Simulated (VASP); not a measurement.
A run of VASP 6.6.1 is set up as follows.

INCAR

```
SYSTEM = CdPd
PREC = Accurate
ENCUT = 520
EDIFF = 1E-6
ISMEAR = -1
SIGMA = 0.05
LREAL = .FALSE.
LASPH = .TRUE.
NELM = 100
ALGO = Normal
ISIF = 2
LWAVE = .FALSE.
LCHARG = .FALSE.
GGA = PS
NBANDS = 18
```

KPOINTS

```
Automatic mesh
0
G
  10 10 8
  0 0 0
```

The input POSCAR:

```
CdPd
1.0
    3.0276000000      0.0000000000      0.0000000000
    0.0000000000      3.0276000000      0.0000000000
    0.0000000000      0.0000000000      3.6310000000
Cd Pd
1 1
Direct
   -0.0750000000     -0.0750000000     -0.0750000000
    0.5750000000      0.5750000000      0.5750000000
```

Potentials or basis: VASP PAW PBE potentials, release 64 (Cd, Pd).

Command:

```bash
$ cat potpaw_PBE.64/Cd/POTCAR potpaw_PBE.64/Pd/POTCAR > POTCAR
$ mpirun -np 1 vasp_std > vasp.out
```

Problem. Estimate the largest force.

Solution. 19.271 eV/Å.

Problem. Predict the band gap on the k mesh.

Solution. Zero (bands 11 and 12 overlap by 4.07 eV).

Stress tensor (GPa, compression positive):
```
58.10 42.00 57.36
42.00 58.10 57.36
57.36 57.36 76.03
```

Caveat: the cell differs from its parent crystal (shortest bond scaled by 0.7); atoms lie so close that the PAW spheres overlap strongly, which falsifies energies and pressures; the stress differs along the axes, from 58 to 76 GPa; the PAW data sets were made with another functional, which shifts forces and pressure a little.

Timing: the PBEsol single point behind this (2 atoms in its input) took 34 s of wall time on one MPI rank of AMD EPYC 9R45 (Zen 5). The host was shared, so the time is rough.
